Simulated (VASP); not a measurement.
# Mg2FeH6 (Fm-3m) in VASP: further runs, part 2 of 2

VASP 6.6.1. The steps go on from the part before.

### 3 Single point, r2SCAN (6.93 Å³/atom)

This run uses another cell than the first one, of 6.93 Å³/atom.

File POSCAR:

```
Mg2FeH6
1.0
    0.0000000000      3.1474160867      3.1474160867
    3.1474160867      0.0000000000      3.1474160867
    3.1474160867      3.1474160867      0.0000000000
Mg Fe H
2 1 6
Direct
    0.2500000000      0.2500000000      0.2500000000
    0.7500000000      0.7500000000      0.7500000000
    0.0000000000      0.0000000000      0.0000000000
    0.7553330425      0.2446669575      0.2446669575
    0.2446669575      0.7553330425      0.2446669575
    0.2446669575      0.7553330425      0.7553330425
    0.7553330425      0.2446669575      0.7553330425
    0.2446669575      0.2446669575      0.7553330425
    0.7553330425      0.7553330425      0.2446669575
```

File INCAR.step1:

```
ALGO = Normal
EDIFF = 1E-4
ENCUT = 520
GGA = PE
ISMEAR = 0
LASPH = True
LCHARG = False
LREAL = False
LWAVE = True
NBANDS = 19
NELM = 100
PREC = Accurate
SIGMA = 0.02
```

File INCAR.step2:

```
ALGO = Normal
EDIFF = 1E-6
ENCUT = 520
ISIF = 2
ISMEAR = 0
ISTART = 1
LASPH = True
LCHARG = True
LELF = True
LMIXTAU = True
LREAL = False
LVHAR = True
LWAVE = False
METAGGA = R2SCAN
NBANDS = 19
NELM = 100
PREC = Accurate
SIGMA = 0.02
```

File KPOINTS:

```
k-points
0
Gamma
  8 8 8
```

Potentials or basis: VASP PAW PBE potentials, release 64 (Mg, Fe, H).

On the command line:

```
> cat potpaw_PBE.64/Mg/POTCAR potpaw_PBE.64/Fe/POTCAR potpaw_PBE.64/H/POTCAR > POTCAR
> cp INCAR.step1 INCAR
> mpirun -np 1 vasp_std > vasp.out
> cp INCAR.step2 INCAR
> mpirun -np 1 vasp_std > vasp.out
```

OUTCAR:

```text
EDIFF = 1E-6
   ENCUT = 520
   ISIF = 2
   ISMEAR = 0
   ISTART = 1
   LASPH = True
   LREAL = False
   METAGGA = R2SCAN
   NELM = 100
   PREC = Accurate

 ion  position               nearest neighbor table
   1  0.250  0.250  0.250-   4 2.23   7 2.23   9 2.23   5 2.23   6 2.23   9 2.23   6 2.23   7 2.23
                             8 2.23   4 2.23   5 2.23   8 2.23   3 2.73   3 2.73   3 2.73   3 2.73
   2  0.750  0.750  0.750-   6 2.23   7 2.23   9 2.23   4 2.23   5 2.23   9 2.23   4 2.23   7 2.23
                             8 2.23   5 2.23   6 2.23   8 2.23   3 2.73   3 2.73   3 2.73   3 2.73
   3  0.000  0.000  0.000-   4 1.54   5 1.54   6 1.54   7 1.54   8 1.54   9 1.54   2 2.73   2 2.73
                             1 2.73   2 2.73   2 2.73   1 2.73   1 2.73   1 2.73
   4  0.755  0.245  0.245-   3 1.54   2 2.23   1 2.23   2 2.23   1 2.23
   5  0.245  0.755  0.245-   3 1.54   2 2.23   1 2.23   2 2.23   1 2.23
   6  0.245  0.755  0.755-   3 1.54   2 2.23   2 2.23   1 2.23   1 2.23
   7  0.755  0.245  0.755-   3 1.54   2 2.23   2 2.23   1 2.23   1 2.23
   8  0.245  0.245  0.755-   3 1.54   2 2.23   1 2.23   2 2.23   1 2.23
   9  0.755  0.755  0.245-   3 1.54   2 2.23   2 2.23   1 2.23   1 2.23

  LATTYP: Found a face centered cubic cell.
 ALAT       =     6.2948321734

  Lattice vectors:

 A1 = (   0.0000000000,   3.1474160867,   3.1474160867)
 A2 = (   3.1474160867,   0.0000000000,   3.1474160867)
 A3 = (   3.1474160867,   3.1474160867,   0.0000000000)

Analysis of symmetry for initial positions (statically):
=====================================================================
 Subroutine PRICEL returns:
 Original cell was already a primitive cell.

 Routine SETGRP: Setting up the symmetry group for a
 face centered cubic supercell.

 Subroutine GETGRP returns: Found 48 space group operations
 (whereof 48 operations were pure point group operations)
 out of a pool of 48 trial point group operations.

[... 148 lines left out ...]
     AMIX_MAG =   1.60;   BMIX_MAG =  1.00
  volume/ion in A,a.u.               =       6.93        46.76
  Fermi-wavevector in a.u.,A,eV,Ry     =   1.081936  2.044562 15.926778  1.170585
  Thomas-Fermi vector in A             =   2.217965
   LORBIT       =      0    0 simple, 1 ext, 2 COOP (PROOUT), +10 PAW based schemes
   METAGGA = R2SCAN    functional components
   LHFCALC =     F    Hartree Fock is set to
   AEXX    =    0.0000 exact exchange contribution
   IVDW    =     0    specifies the selected vdW correction
   LEPSILON=     F    determine dielectric tensor
   LRPA    =     F    only Hartree local field effects (RPA)
 non-spin polarized calculation
 Gauss-broadening in eV      SIGMA  =   0.02
  energy-cutoff  :      520.00
  volume of cell :       62.36
 maximum number of plane-waves:      1700
 NGX is ok and might be reduce to    36
   NGX = 17   NGY = 17   NGZ = 17

 number of electron      17.9999998 magnetization

 Free energy of the ion-electron system (eV)
  ---------------------------------------------------
  ext. energy  EPLUGINS =         0.00000000
  ---------------------------------------------------
  free energy    TOTEN  =       -46.25934748 eV

  energy without entropy =      -46.25934748  energy(sigma->0) =      -46.25934748

 E-fermi :   2.5273     XC(G=0): -10.8499

 val. band max:        2.3684475258   @ k =  -0.2500   0.5000   0.2500
 cond. band min:       4.8420279314   @ k =   0.5000   0.5000   0.0000
 fundamental gap:      2.4735804055
 Fermi energy:         2.5273394778

 k-point     1 :       0.0000    0.0000    0.0000
  band No.  band energies     occupation
      1      -7.6636      2.00000
      2      -0.8444      2.00000
      3      -0.8443      2.00000
      4       0.0364      2.00000
      5       0.0364      2.00000
      6       0.0364      2.00000
[... 505 lines left out ...]
      6       0.2763      2.00000
[... 11 lines left out ...]
     18      15.9910      0.00000
     19      16.0665      0.00000

 [... further k-points ...]
[... 5 lines left out ...]
  --------------------------------------------------------------------------------------
  -------------------------------------------------------------------------------------
  Total        0.9209331      0.9209331      0.9209331      0.0000000      0.0000000     -0.0000000
  in kB       23.6617142     23.6617142     23.6617142      0.0000000      0.0000000     -0.0000000
  external PRESSURE =      23.6617142 kB  Pullay stress =       0.0000000 kB

 VOLUME and BASIS-vectors are now :
 -----------------------------------------------------------------------------
  energy-cutoff  :      520.00
  volume of cell :       62.36
      direct lattice vectors                 reciprocal lattice vectors
     0.000000000  3.147416087  3.147416087    -0.158860470  0.158860470  0.158860470
     3.147416087  0.000000000  3.147416087     0.158860470 -0.158860470  0.158860470
     3.147416087  3.147416087  0.000000000     0.158860470  0.158860470 -0.158860470

 POSITION                                       TOTAL-FORCE (eV/Angst)
 -----------------------------------------------------------------------------------
      1.57371      1.57371      1.57371         0.000000      0.000000      0.000000
      4.72112      4.72112      4.72112        -0.000000     -0.000000      0.000000
      0.00000      0.00000      0.00000        -0.000000      0.000000      0.000000
      1.54014      3.14742      3.14742         0.033627      0.000000      0.000000
      3.14742      1.54014      3.14742        -0.000000      0.033627      0.000000
      4.75469      3.14742      3.14742        -0.033627      0.000000      0.000000
      3.14742      4.75469      3.14742        -0.000000     -0.033627      0.000000
      3.14742      3.14742      1.54014        -0.000000      0.000000      0.033627
      3.14742      3.14742      4.75469        -0.000000      0.000000     -0.033627
 -----------------------------------------------------------------------------------
    total drift:                                0.000000     -0.000000     -0.000000

  FREE ENERGIE OF THE ION-ELECTRON SYSTEM (eV)
  ---------------------------------------------------
  free  energy   TOTEN  =       -46.2593474804 eV

  energy  without entropy=      -46.2593474804  energy(sigma->0) =      -46.25934748
```

Run time: 5.3 min. Hardware: 1 thread of Intel Xeon 8259CL, shared host; peak memory 0.24 GiB.

What came out:

| Quantity | Value |
| --- | --- |
| Free energy | -46.2593 eV |
| Pressure | 2.4 GPa |
| Largest force | 0.034 eV/Å |
| Band gap on the k mesh | 2.47 eV |

Forces on the atoms (eV/Å):
```
Mg   0.000  0.000  0.000
Mg   0.000  0.000  0.000
Fe   0.000  0.000  0.000
H    0.034  0.000  0.000
H    0.000  0.034  0.000
H   -0.034  0.000  0.000
H    0.000 -0.034  0.000
H    0.000  0.000  0.034
H    0.000  0.000 -0.034
```

Caveat: the PAW data sets were made with another functional, which shifts forces and pressure a little.

### 4 Single point, r2SCAN

This run uses another cell than the first one, of 7.14 Å³/atom.

File POSCAR:

```
Mg2FeH6
1.0
    0.0000000000      3.1795347957      3.1795347957
    3.1795347957      0.0000000000      3.1795347957
    3.1795347957      3.1795347957      0.0000000000
Mg Fe H
2 1 6
Direct
    0.2500000000      0.2500000000      0.2500000000
    0.7500000000      0.7500000000      0.7500000000
    0.0000000000      0.0000000000      0.0000000000
    0.7570326054      0.2429673946      0.2429673946
    0.2429673946      0.7570326054      0.2429673946
    0.2429673946      0.7570326054      0.7570326054
    0.7570326054      0.2429673946      0.7570326054
    0.2429673946      0.2429673946      0.7570326054
    0.7570326054      0.7570326054      0.2429673946
```

File INCAR.step1:

```
  ALGO = Normal
  EDIFF = 1E-4
  ENCUT = 520
  GGA = PE
  ISMEAR = 0
  LASPH = True
  LCHARG = False
  LREAL = False
  LWAVE = True
  NBANDS = 19
  NELM = 100
  PREC = Accurate
  SIGMA = 0.02
```

File INCAR.step2:

```
  ALGO = Normal
  EDIFF = 1E-6
  ENCUT = 520
  ISIF = 2
  ISMEAR = 0
  ISTART = 1
  LASPH = True
  LCHARG = False
  LMIXTAU = True
  LREAL = False
  LWAVE = False
  METAGGA = R2SCAN
  NBANDS = 19
  NELM = 100
  PREC = Accurate
  SIGMA = 0.02
```

KPOINTS is that of step 3.

On the command line:

```
> cat potpaw_PBE.64/Mg/POTCAR potpaw_PBE.64/Fe/POTCAR potpaw_PBE.64/H/POTCAR > POTCAR
> cp INCAR.step1 INCAR
> mpirun -np 1 vasp_std > vasp.out
> cp INCAR.step2 INCAR
> mpirun -np 1 vasp_std > vasp.out
```

Wall time 5.5 min (1 thread of Intel Xeon 8259CL, shared host); peak memory 0.23 GiB.

Results (log left out):

- Free energy: -46.2712 eV
- Pressure: -0.4 GPa
- Largest force: 0.029 eV/Å
- Band gap on the k mesh: 2.44 eV

Forces in eV/Å, atoms in the order of the input:
```
Mg   0.000  0.000  0.000
Mg   0.000  0.000  0.000
Fe   0.000  0.000  0.000
H    0.029  0.000  0.000
H    0.000  0.029  0.000
H   -0.029  0.000  0.000
H    0.000 -0.029  0.000
H    0.000  0.000  0.029
H    0.000  0.000 -0.029
```

Levels at points of the mesh, in eV from the valence-band top:
| k point | band 5 | band 6 | band 7 | band 8 | band 9 | band 10 | band 11 | band 12 | band 13 | band 14 |
| --- | --- | --- | --- | --- | --- | --- | --- | --- | --- | --- |
| (0.00, 0.00, 0.00) | -2.33 | -2.33 | -0.73 | -0.73 | -0.73 | 5.86 | 5.86 | 5.86 | 5.91 | 5.91 |
| (0.50, 0.00, 0.00) | -1.99 | -1.99 | -0.46 | -0.26 | -0.26 | 4.06 | 4.06 | 4.72 | 5.79 | 8.21 |
| (0.50, 0.50, 0.00) | -3.73 | -2.77 | -1.30 | 0.00 | 0.00 | 2.44 | 4.32 | 6.84 | 8.82 | 10.14 |

Caveat: the PAW data sets were made with another functional, which shifts forces and pressure a little. r2SCAN opens gaps a little over a GGA but as a rule still falls short of measured ones.

### 5 Summary

| cell | gap on the mesh (eV) | pressure (GPa) | largest force (eV/Å) |
| --- | --- | --- | --- |
| a = 4.405 Å, angles 60.0°, 9 atoms, atomic positions A | 2.50 | 5.5 | 0.04 |
| a = 4.451 Å, angles 60.0°, 9 atoms, atomic positions B | 2.47 | 2.4 | 0.03 |
| a = 4.497 Å, angles 60.0°, 9 atoms, atomic positions C | 2.44 | -0.4 | 0.03 |

Alike in all rows: task single point; level r2SCAN; potentials or basis VASP PAW PBE potentials, release 64 (Mg, Fe, H); no spin polarisation; k mesh 8 × 8 × 8; cutoff (eV) 520; smearing gaussian 0.02 eV.

Caveats: the PAW data sets were made with another functional, which shifts forces and pressure a little; the cell stands under pressure (at least some runs).

Total energies depend on the potentials used, so only differences within one code and one set of settings carry meaning.
